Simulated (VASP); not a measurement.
# Li3Ag (Fm-3m) in VASP: notebook

The runs below take Li3Ag through single point, with PBEsol.

All numbers are computed with VASP 6.6.1; they aren't measurements. Logs are shortened: lines on timing, memory, paths and dates and some standing lists are left out, and cuts for length are marked.

## 1. The cell of the first run

Symmetry: Fm-3m, No. 225, cubic system. The conventional cell has a = 6.094 Å, b = 6.094 Å, c = 6.094 Å, α = 90.00°, β = 90.00°, γ = 90.00°. Within 3.5 Å of Li (site symmetry -43m) lie 10 Li at 2.64 to 3.05 Å and 4 Ag at 2.64 Å. Li (site symmetry m-3m) has 8 Li at 2.64 Å and 6 Ag at 3.05 Å within 3.5 Å. Within 3.5 Å of Ag (site symmetry m-3m) lie 14 Li at 2.64 to 3.05 Å.

## 2. Single point, PBEsol

INCAR reads:

```
SYSTEM = Li3Ag
  PREC = Accurate
  ENCUT = 520
  EDIFF = 1E-6
  ISMEAR = 1
  SIGMA = 0.15
  LREAL = .FALSE.
  LASPH = .TRUE.
  NELM = 100
  ALGO = Normal
  ISIF = 2
  LWAVE = .FALSE.
  LCHARG = .TRUE.
  GGA = PS
  LELF = .TRUE.
  LVHAR = .TRUE.
  NBANDS = 18
```

KPOINTS reads:

```
regular mesh
0
G
  6 6 6
  0 0 0
```

POSCAR reads:

```
Li3Ag
1.0
    4.3094338398      0.0000000000      0.0000000000
    2.1547169199      3.7320791812      0.0000000000
    2.1547169199      1.2440263937      3.5186379960
Li Ag
3 1
Direct
    0.2500000000      0.2500000000      0.2500000000
    0.7500000000      0.7500000000      0.7500000000
    0.5000000000      0.5000000000      0.5000000000
    0.0000000000      0.0000000000      0.0000000000
```

Potentials or basis: VASP PAW PBE potentials, release 64 (Li_sv, Ag).

Launch:

```sh
$ cat potpaw_PBE.64/Li_sv/POTCAR potpaw_PBE.64/Ag/POTCAR > POTCAR
$ mpirun -np 1 vasp_std > vasp.out
```

OUTCAR:

```text
SYSTEM = Li3Ag
   PREC = Accurate
   ENCUT = 520
   EDIFF = 1E-6
   ISMEAR = 1
   LREAL = .FALSE.
   LASPH = .TRUE.
   NELM = 100
   ISIF = 2
   GGA = PS

 ion  position               nearest neighbor table
   1  0.250  0.250  0.250-   4 2.64   4 2.64   4 2.64   4 2.64
   2  0.750  0.750  0.750-   4 2.64   4 2.64   4 2.64   4 2.64
   3  0.500  0.500  0.500-   4 3.05   4 3.05   4 3.05   4 3.05   4 3.05   4 3.05
   4  0.000  0.000  0.000-   2 2.64   1 2.64   2 2.64   1 2.64   1 2.64   2 2.64   2 2.64   1 2.64
                             3 3.05   3 3.05   3 3.05   3 3.05   3 3.05   3 3.05

  LATTYP: Found a face centered cubic cell.
 ALAT       =     6.0944597824

  Lattice vectors:

 A1 = (   4.3094338398,   0.0000000000,   0.0000000000)
 A2 = (   2.1547169199,   3.7320791812,   0.0000000000)
 A3 = (   2.1547169199,   1.2440263937,   3.5186379960)

Analysis of symmetry for initial positions (statically):
=====================================================================
 Subroutine PRICEL returns:
 Original cell was already a primitive cell.

 Routine SETGRP: Setting up the symmetry group for a
 face centered cubic supercell.

 Subroutine GETGRP returns: Found 48 space group operations
 (whereof 48 operations were pure point group operations)
 out of a pool of 48 trial point group operations.

The static configuration has the point symmetry O_h .

Analysis of symmetry for dynamics (positions and initial velocities):
=====================================================================
 Subroutine PRICEL returns:
 Original cell was already a primitive cell.

 Routine SETGRP: Setting up the symmetry group for a
 face centered cubic supercell.

 Subroutine GETGRP returns: Found 48 space group operations
 (whereof 48 operations were pure point group operations)
 out of a pool of 48 trial point group operations.

The dynamic configuration has the point symmetry O_h .

 Subroutine INISYM returns: Found 48 space group operations
 (whereof 48 operations are pure point group operations),
 and found     1 'primitive' translations

----------------------------------------------------------------------------------------

                                     Primitive cell

  volume of cell :      56.5908

  direct lattice vectors                    reciprocal lattice vectors
     4.309433840  0.000000000  0.000000000     0.232049043 -0.133973578 -0.094733625
     2.154716920  3.732079181  0.000000000     0.000000000  0.267947155 -0.094733625
     2.154716920  1.244026394  3.518637996     0.000000000  0.000000000  0.284200876

  length of vectors
     4.309433840  4.309433840  4.309433840     0.284200876  0.284200876  0.284200876

  position of ions in fractional coordinates (direct lattice)
     0.250000000  0.250000000  0.250000000
     0.750000000  0.750000000  0.750000000
     0.500000000  0.500000000  0.500000000
     0.000000000  0.000000000  0.000000000

  ion indices of the primitive-cell ions
   primitive index   ion index
                 1           1
                 2           2
                 3           3
                 4           4

----------------------------------------------------------------------------------------

 KPOINTS: regular mesh

Automatic generation of k-mesh.
 Grid dimensions read from file:
 generate k-points for:    6    6    6

 Generating k-lattice:

  Cartesian coordinates                     Fractional coordinates (reciprocal lattice)
     0.038674841 -0.022328930 -0.015788938     0.166666667  0.000000000  0.000000000
     0.000000000  0.044657859 -0.015788938     0.000000000  0.166666667 -0.000000000
     0.000000000  0.000000000  0.047366813     0.000000000  0.000000000  0.166666667

  Length of vectors
     0.047366813  0.047366813  0.047366813

  Shift w.r.t. Gamma in fractional coordinates (k-lattice)
     0.000000000  0.000000000  0.000000000

 Subroutine IBZKPT returns following result:
 ===========================================

 Found     16 irreducible k-points:

 Following reciprocal coordinates:
            Coordinates               Weight
  0.000000  0.000000  0.000000      1.000000
  0.166667 -0.000000  0.000000      8.000000
  0.333333 -0.000000  0.000000      8.000000
  0.500000 -0.000000  0.000000      4.000000
  0.166667  0.166667  0.000000      6.000000
  0.333333  0.166667  0.000000     24.000000
[... 8 lines left out ...]
 -0.333333  0.333333  0.166667     24.000000
 -0.333333  0.500000  0.166667     12.000000
   k-points           NKPTS =     16   k-points in BZ     NKDIM =     16   number of bands    NBANDS=     18
   number of dos      NEDOS =    301   number of ions     NIONS =      4
   total plane-waves  NPLWV =  32768
   dimension x,y,z NGX =    32 NGY =   32 NGZ =   32
   dimension x,y,z NGXF=    64 NGYF=   64 NGZF=   64
   ions per type =               3   1
   NGX,Y,Z   is equivalent  to a cutoff of  12.34, 12.34, 12.34 a.u.
   NGXF,Y,Z  is equivalent  to a cutoff of  24.69, 24.69, 24.69 a.u.
 SYSTEM =  Li3Ag
   PREC   = accura    normal or accurate (medium, high low for compatibility)
   ISTART =      0    job   : 0-new  1-cont  2-samecut
   ICHARG =      2    charge: 1-file 2-atom 10-const
   ISPIN  =      1    spin polarized calculation?
   LNONCOLLINEAR =      F non collinear calculations
   LSORBIT =      F    spin-orbit coupling
   LASPH  =      T    aspherical Exc in radial PAW
   ENCUT  =  520.0 eV  38.22 Ry    6.18 a.u.   8.01  8.01  8.01*2*pi/ulx,y,z
   NELM   =    100;   NELMIN=  2; NELMDL= -5     # of ELM steps
   EDIFF  = 0.1E-05   stopping-criterion for ELM
   LREAL  =      F    real-space projection
   EDIFFG = 0.1E-04   stopping-criterion for IOM
   NSW    =      0    number of steps for IOM
   IBRION =     -1    ionic relax: 0-MD 1-quasi-New 2-CG
   NFREE  =      0    steps in history (QN), initial steepest desc. (CG)
   ISIF   =      2    stress and relaxation
   ISYM   =      2    0-nonsym 1-usesym 2-fastsym
   POTIM  = 0.5000    time-step for ionic-motion
   TEBEG  =    0.0;   TEEND  =   0.0 temperature during run
   PSTRESS=    0.0 pullay stress
   NELECT =      20.0000    total number of electrons
   NUPDOWN=      -1.0000    fix difference up-down
   EMIN   =  10.00;   EMAX   =-10.00  energy-range for DOS
   EFERMI =   0.00;   METHOD = LEGACY
   ISMEAR =     1;   SIGMA  =   0.15  broadening in eV -4-tet -1-fermi 0-gaus
   EFERMI_NEDOS =   21; number of points for ismear=-14 and -15
   IALGO  =     38    algorithm
   IMIX   =      4    mixing-type and parameters
     AMIX     =   0.40;   BMIX     =  1.00
     AMIX_MAG =   1.60;   BMIX_MAG =  1.00
  volume/ion in A,a.u.               =      14.15        95.47
  Fermi-wavevector in a.u.,A,eV,Ry     =   1.157452  2.187267 18.227655  1.339695
  Thomas-Fermi vector in A             =   2.294063
   LORBIT       =      0    0 simple, 1 ext, 2 COOP (PROOUT), +10 PAW based schemes
   GGA     = PS    functional components
   LHFCALC =     F    Hartree Fock is set to
   AEXX    =    0.0000 exact exchange contribution
   IVDW    =     0    specifies the selected vdW correction
   LEPSILON=     F    determine dielectric tensor
   LRPA    =     F    only Hartree local field effects (RPA)
 non-spin polarized calculation
 Methfessel and Paxton  Order N= 1 SIGMA  =   0.15
  energy-cutoff  :      520.00
  volume of cell :       56.59
 maximum number of plane-waves:      1536
   NGX = 17   NGY = 17   NGZ = 17

 number of electron      19.9999975 magnetization

 Free energy of the ion-electron system (eV)
  ---------------------------------------------------
  ext. energy  EPLUGINS =         0.00000000
  ---------------------------------------------------
  free energy    TOTEN  =        -9.57686032 eV

  energy without entropy =       -9.57493420  energy(sigma->0) =       -9.57621828

 E-fermi :   4.0565     XC(G=0):  -9.4408

 val. band max:        4.0338097088   @ k =   0.5000   0.3333   0.0000
 cond. band min:       4.1503995148   @ k =  -0.3333   0.3333   0.1667
 fundamental gap:      0.1165898060
 Fermi energy:         4.0565472255

 k-point     1 :       0.0000    0.0000    0.0000
  band No.  band energies     occupation
      1     -41.5148      2.00000
      2     -41.1339      2.00000
      3     -41.1161      2.00000
      4      -1.4462      2.00000
      5      -1.1059      2.00000
      6      -1.1059      2.00000
[... 10 lines left out ...]
     17      11.1886      0.00000
     18      11.1886      0.00000

 k-point     2 :       0.1667   -0.0000    0.0000
  band No.  band energies     occupation
      1     -41.5139      2.00000
      2     -41.1334      2.00000
      3     -41.1179      2.00000
      4      -1.2369      2.00000
      5      -1.0673      2.00000
      6      -1.0673      2.00000
[... 10 lines left out ...]
     17      10.8904      0.00000
     18      11.6789      0.00000

 k-point     3 :       0.3333   -0.0000    0.0000
  band No.  band energies     occupation
      1     -41.5118      2.00000
      2     -41.1313      2.00000
      3     -41.1219      2.00000
      4      -1.1700      2.00000
      5      -1.0516      2.00000
      6      -1.0516      2.00000
[... 10 lines left out ...]
     17      12.9178      0.00000
     18      12.9178      0.00000

 k-point     4 :       0.5000   -0.0000    0.0000
  band No.  band energies     occupation
      1     -41.5106      2.00000
      2     -41.1278      2.00000
      3     -41.1261      2.00000
      4      -1.1706      2.00000
      5      -1.0716      2.00000
      6      -1.0716      2.00000
[... 10 lines left out ...]
     17      15.3626      0.00000
     18      15.3626      0.00000

 k-point     5 :       0.1667    0.1667    0.0000
  band No.  band energies     occupation
      1     -41.5135      2.00000
      2     -41.1334      2.00000
      3     -41.1182      2.00000
      4      -1.1493      2.00000
      5      -1.0999      2.00000
      6      -1.0312      2.00000
[... 10 lines left out ...]
     17      12.6335      0.00000
     18      12.6335      0.00000

 k-point     6 :       0.3333    0.1667    0.0000
  band No.  band energies     occupation
      1     -41.5118      2.00000
      2     -41.1321      2.00000
      3     -41.1212      2.00000
      4      -1.1075      2.00000
      5      -1.0092      2.00000
      6      -0.9830      2.00000
[... 10 lines left out ...]
     17      13.4590      0.00000
     18      14.2146      0.00000

 k-point     7 :       0.5000    0.1667    0.0000
  band No.  band energies     occupation
      1     -41.5104      2.00000
      2     -41.1289      2.00000
      3     -41.1254      2.00000
      4      -1.1199      2.00000
      5      -1.0343      2.00000
      6      -0.9912      2.00000
[... 10 lines left out ...]
     17      13.7636      0.00000
     18      15.3706      0.00000

 k-point     8 :      -0.3333    0.1667    0.0000
  band No.  band energies     occupation
      1     -41.5107      2.00000
      2     -41.1298      2.00000
      3     -41.1243      2.00000
      4      -1.1047      2.00000
      5      -1.0325      2.00000
      6      -0.9862      2.00000
[... 10 lines left out ...]
     17      12.6535      0.00000
     18      15.0356      0.00000
[... 61 lines left out ...]
     17      15.5882      0.00000
     18      15.8049      0.00000

 k-point    12 :      -0.3333    0.3333    0.0000
  band No.  band energies     occupation
      1     -41.5097      2.00000
      2     -41.1277      2.00000
      3     -41.1272      2.00000
      4      -1.1413      2.00000
      5      -0.9136      2.00000
      6      -0.8697      2.00000
[... 10 lines left out ...]
     17      14.1515      0.00000
     18      14.5916      0.00000

 k-point    13 :       0.5000    0.5000    0.0000
  band No.  band energies     occupation
      1     -41.5094      2.00000
      2     -41.1312      2.00000
      3     -41.1240      2.00000
      4      -1.2679      2.00000
      5      -1.0826      2.00000
      6      -0.7268      2.00000
[... 10 lines left out ...]
     17      15.5551      0.00000
     18      15.5551      0.00000

 k-point    14 :       0.5000    0.3333    0.1667
  band No.  band energies     occupation
      1     -41.5104      2.00000
      2     -41.1304      2.00000
      3     -41.1240      2.00000
      4      -1.0693      2.00000
      5      -1.0214      2.00000
      6      -0.9831      2.00000
[... 10 lines left out ...]
     17      14.3360      0.00000
     18      15.5195      0.00000

 k-point    15 :      -0.3333    0.3333    0.1667
  band No.  band energies     occupation
      1     -41.5097      2.00000
      2     -41.1277      2.00000
      3     -41.1273      2.00000
      4      -1.0819      2.00000
      5      -1.0050      2.00000
      6      -0.8849      2.00000
[... 10 lines left out ...]
     17      14.0932      0.00000
     18      15.2060      0.00000

 k-point    16 :      -0.3333    0.5000    0.1667
  band No.  band energies     occupation
      1     -41.5094      2.00000
      2     -41.1295      2.00000
      3     -41.1259      2.00000
      4      -1.1488      2.00000
      5      -1.0127      2.00000
      6      -0.8383      2.00000
[... 10 lines left out ...]
     17      15.3458      0.00000
     18      16.0774      0.00000

------------------------ aborting loop because EDIFF is reached ----------------------------------------

  FORCE on cell =-STRESS in cart. coord.  units (eV):
  Direction    XX          YY          ZZ          XY          YZ          ZX
  --------------------------------------------------------------------------------------
  -------------------------------------------------------------------------------------
  Total        1.7357512      1.7357512      1.7357512      0.0000000     -0.0000000      0.0000000
  in kB       49.1419522     49.1419522     49.1419522      0.0000000     -0.0000000      0.0000000
  external PRESSURE =      49.1419522 kB  Pullay stress =       0.0000000 kB

 VOLUME and BASIS-vectors are now :
 -----------------------------------------------------------------------------
  energy-cutoff  :      520.00
  volume of cell :       56.59
      direct lattice vectors                 reciprocal lattice vectors
     4.309433840  0.000000000  0.000000000     0.232049043 -0.133973578 -0.094733625
     2.154716920  3.732079181  0.000000000     0.000000000  0.267947155 -0.094733625
     2.154716920  1.244026394  3.518637996     0.000000000  0.000000000  0.284200876

 POSITION                                       TOTAL-FORCE (eV/Angst)
 -----------------------------------------------------------------------------------
      2.15472      1.24403      0.87966         0.000000      0.000000     -0.000000
      6.46415      3.73208      2.63898        -0.000000     -0.000000      0.000000
      4.30943      2.48805      1.75932         0.000000     -0.000000      0.000000
      0.00000      0.00000      0.00000         0.000000     -0.000000      0.000000
 -----------------------------------------------------------------------------------
    total drift:                                0.000000      0.000000     -0.000000

  FREE ENERGIE OF THE ION-ELECTRON SYSTEM (eV)
  ---------------------------------------------------
  free  energy   TOTEN  =        -9.5768603161 eV

  energy  without entropy=       -9.5749342025  energy(sigma->0) =       -9.57621828
```

It took 21 s on 1 thread of Intel Xeon 8259CL, shared host; peak memory 0.18 GiB.

Results:

```yaml
Free_energy: -9.5769 eV
Band_gap_on_the_k_mesh: zero (bands 10 and 11 overlap by 4.89 eV)
```

Levels at points of the mesh, in eV from the Fermi level:
| k point | band 8 | band 9 | band 10 | band 11 | band 12 | band 13 |
| --- | --- | --- | --- | --- | --- | --- |
| (0.00, 0.00, 0.00) | -4.86 | -4.86 | 4.19 | 4.19 | 4.19 | 5.42 |
| (0.50, 0.00, 0.00) | -4.78 | -3.32 | -2.22 | 3.15 | 3.15 | 4.13 |
| (0.50, 0.50, 0.00) | -4.74 | -2.41 | -1.44 | -0.05 | -0.05 | 4.21 |

Caveat: the cutoff is under 1.25 times the usual one of these potentials, so pressure, stress and relaxed cells hold a basis-set (Pulay) error; the PAW data sets were made with another functional, which shifts forces and pressure a little.

## 3. Single point, PBEsol

This run uses another cell than the first one, of 16.22 Å³/atom.

INCAR reads:

```
PREC     = Accurate       # precision mode
ENCUT    = 520            # plane-wave cutoff, eV
EDIFF    = 1E-6           # SCF threshold, eV
ISMEAR   = 1              # smearing method
SIGMA    = 0.15           # smearing width, eV
LREAL    = False          # projectors in reciprocal space
LASPH    = True           # aspherical terms in the spheres
NELM     = 80             # most SCF steps
ALGO     = Normal         # electronic algorithm
ISIF     = 2              # what is computed and relaxed
LWAVE    = False          # write WAVECAR
LCHARG   = False          # write CHGCAR
GGA      = PS             # functional
NBANDS   = 18             # bands
```

KPOINTS reads:

```
regular mesh
0
Gamma
  6 6 6
```

POSCAR reads:

```
Li3Ag
1.0
    4.5106175687      0.0000000000      0.0000000000
    2.2553087843      3.9063094012      0.0000000000
    2.2553087843      1.3021031337      3.6829038227
Li Ag
3 1
Direct
    0.2500000000      0.2500000000      0.2500000000
    0.7500000000      0.7500000000      0.7500000000
    0.5000000000      0.5000000000      0.5000000000
    0.0000000000      0.0000000000      0.0000000000
```

Potentials or basis: VASP PAW PBE potentials, release 64 (Li_sv, Ag).

Launch:

```sh
$ cat potpaw_PBE.64/Li_sv/POTCAR potpaw_PBE.64/Ag/POTCAR > POTCAR
$ mpirun -np 1 vasp_std > vasp.out
```

Run time: 28 s. Hardware: 1 thread of Intel Xeon 8259CL, shared host; peak memory 0.2 GiB.

The run converged. Its results:

- Free energy: -9.6982 eV
- Band gap on the k mesh: zero (bands 10 and 11 overlap by 4.56 eV)

Levels at points of the mesh, in eV from the Fermi level:
| k point | band 8 | band 9 | band 10 | band 11 | band 12 | band 13 |
| --- | --- | --- | --- | --- | --- | --- |
| (0.00, 0.00, 0.00) | -4.59 | -4.59 | 3.90 | 3.90 | 3.90 | 4.93 |
| (0.50, 0.00, 0.00) | -4.53 | -3.14 | -2.08 | 2.94 | 2.94 | 3.77 |
| (0.50, 0.50, 0.00) | -4.50 | -2.33 | -1.36 | 0.06 | 0.06 | 3.55 |

Caveat: the cutoff is under 1.25 times the usual one of these potentials, so pressure, stress and relaxed cells hold a basis-set (Pulay) error; the PAW data sets were made with another functional, which shifts forces and pressure a little.
